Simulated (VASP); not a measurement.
# ZrSeS: single point with PBE

Slab: ZrSeS, a slab with vacuum.

```xyz
6
Lattice="3.7500 0.0000 0.0000 -1.8750 3.2476 0.0000 0.0000 0.0000 24.2321" Properties=species:S:1:pos:R:3 pbc="T T T"
Se    0.0000    2.1651    7.5000
Se    0.0000    2.1651   13.7348
Zr    1.8750    1.0825    9.1156
Zr    1.8750    1.0825   15.3505
S     0.0000    0.0000   10.4973
S     0.0000    0.0000   16.7321
```

The cell isn't the ideal one: the (0 0 1) slab of ZrSeS, cut from the database cell, not relaxed.

| Property | Result |
| --- | --- |
| Program | VASP 6.6.1 |
| Task | single point |
| Functional | PBE |
| Potentials or basis | VASP PAW PBE potentials, release 64 (Se, Zr_sv, S) |
| Cutoff | 520 eV |
| k mesh | 8 × 8 × 1 |
| Occupations | fermi-dirac, width 0.05 eV |
| Spin | no spin polarisation |

| Quantity | Value |
| --- | --- |
| Largest force | 0.190 eV/Å |
| Band gap on the k mesh | 0.74 eV, indirect (least direct gap 1.26 eV) |

Forces on the atoms (eV/Å):
```
Se   0.000  0.000 -0.190
Se   0.000  0.000 -0.141
Zr   0.000  0.000  0.105
Zr   0.000  0.000  0.138
S    0.000  0.000  0.028
S    0.000  0.000  0.060
```

Levels at points of the mesh, in eV from the valence-band top:
| k point | band 20 | band 21 | band 22 | band 23 | band 24 | band 25 | band 26 | band 27 | band 28 | band 29 |
| --- | --- | --- | --- | --- | --- | --- | --- | --- | --- | --- |
| (0.00, 0.00, 0.00) | -0.63 | -0.06 | -0.06 | 0.00 | 0.00 | 1.26 | 1.26 | 1.28 | 1.28 | 2.05 |
| (0.50, 0.00, 0.00) | -2.43 | -1.60 | -1.20 | -1.09 | -1.00 | 0.74 | 0.83 | 2.81 | 2.83 | 3.08 |

It took 3.6 min on 1 thread of AMD EPYC 7R13 Processor (Zen 3), on a shared host, peak memory 0.38 GiB.
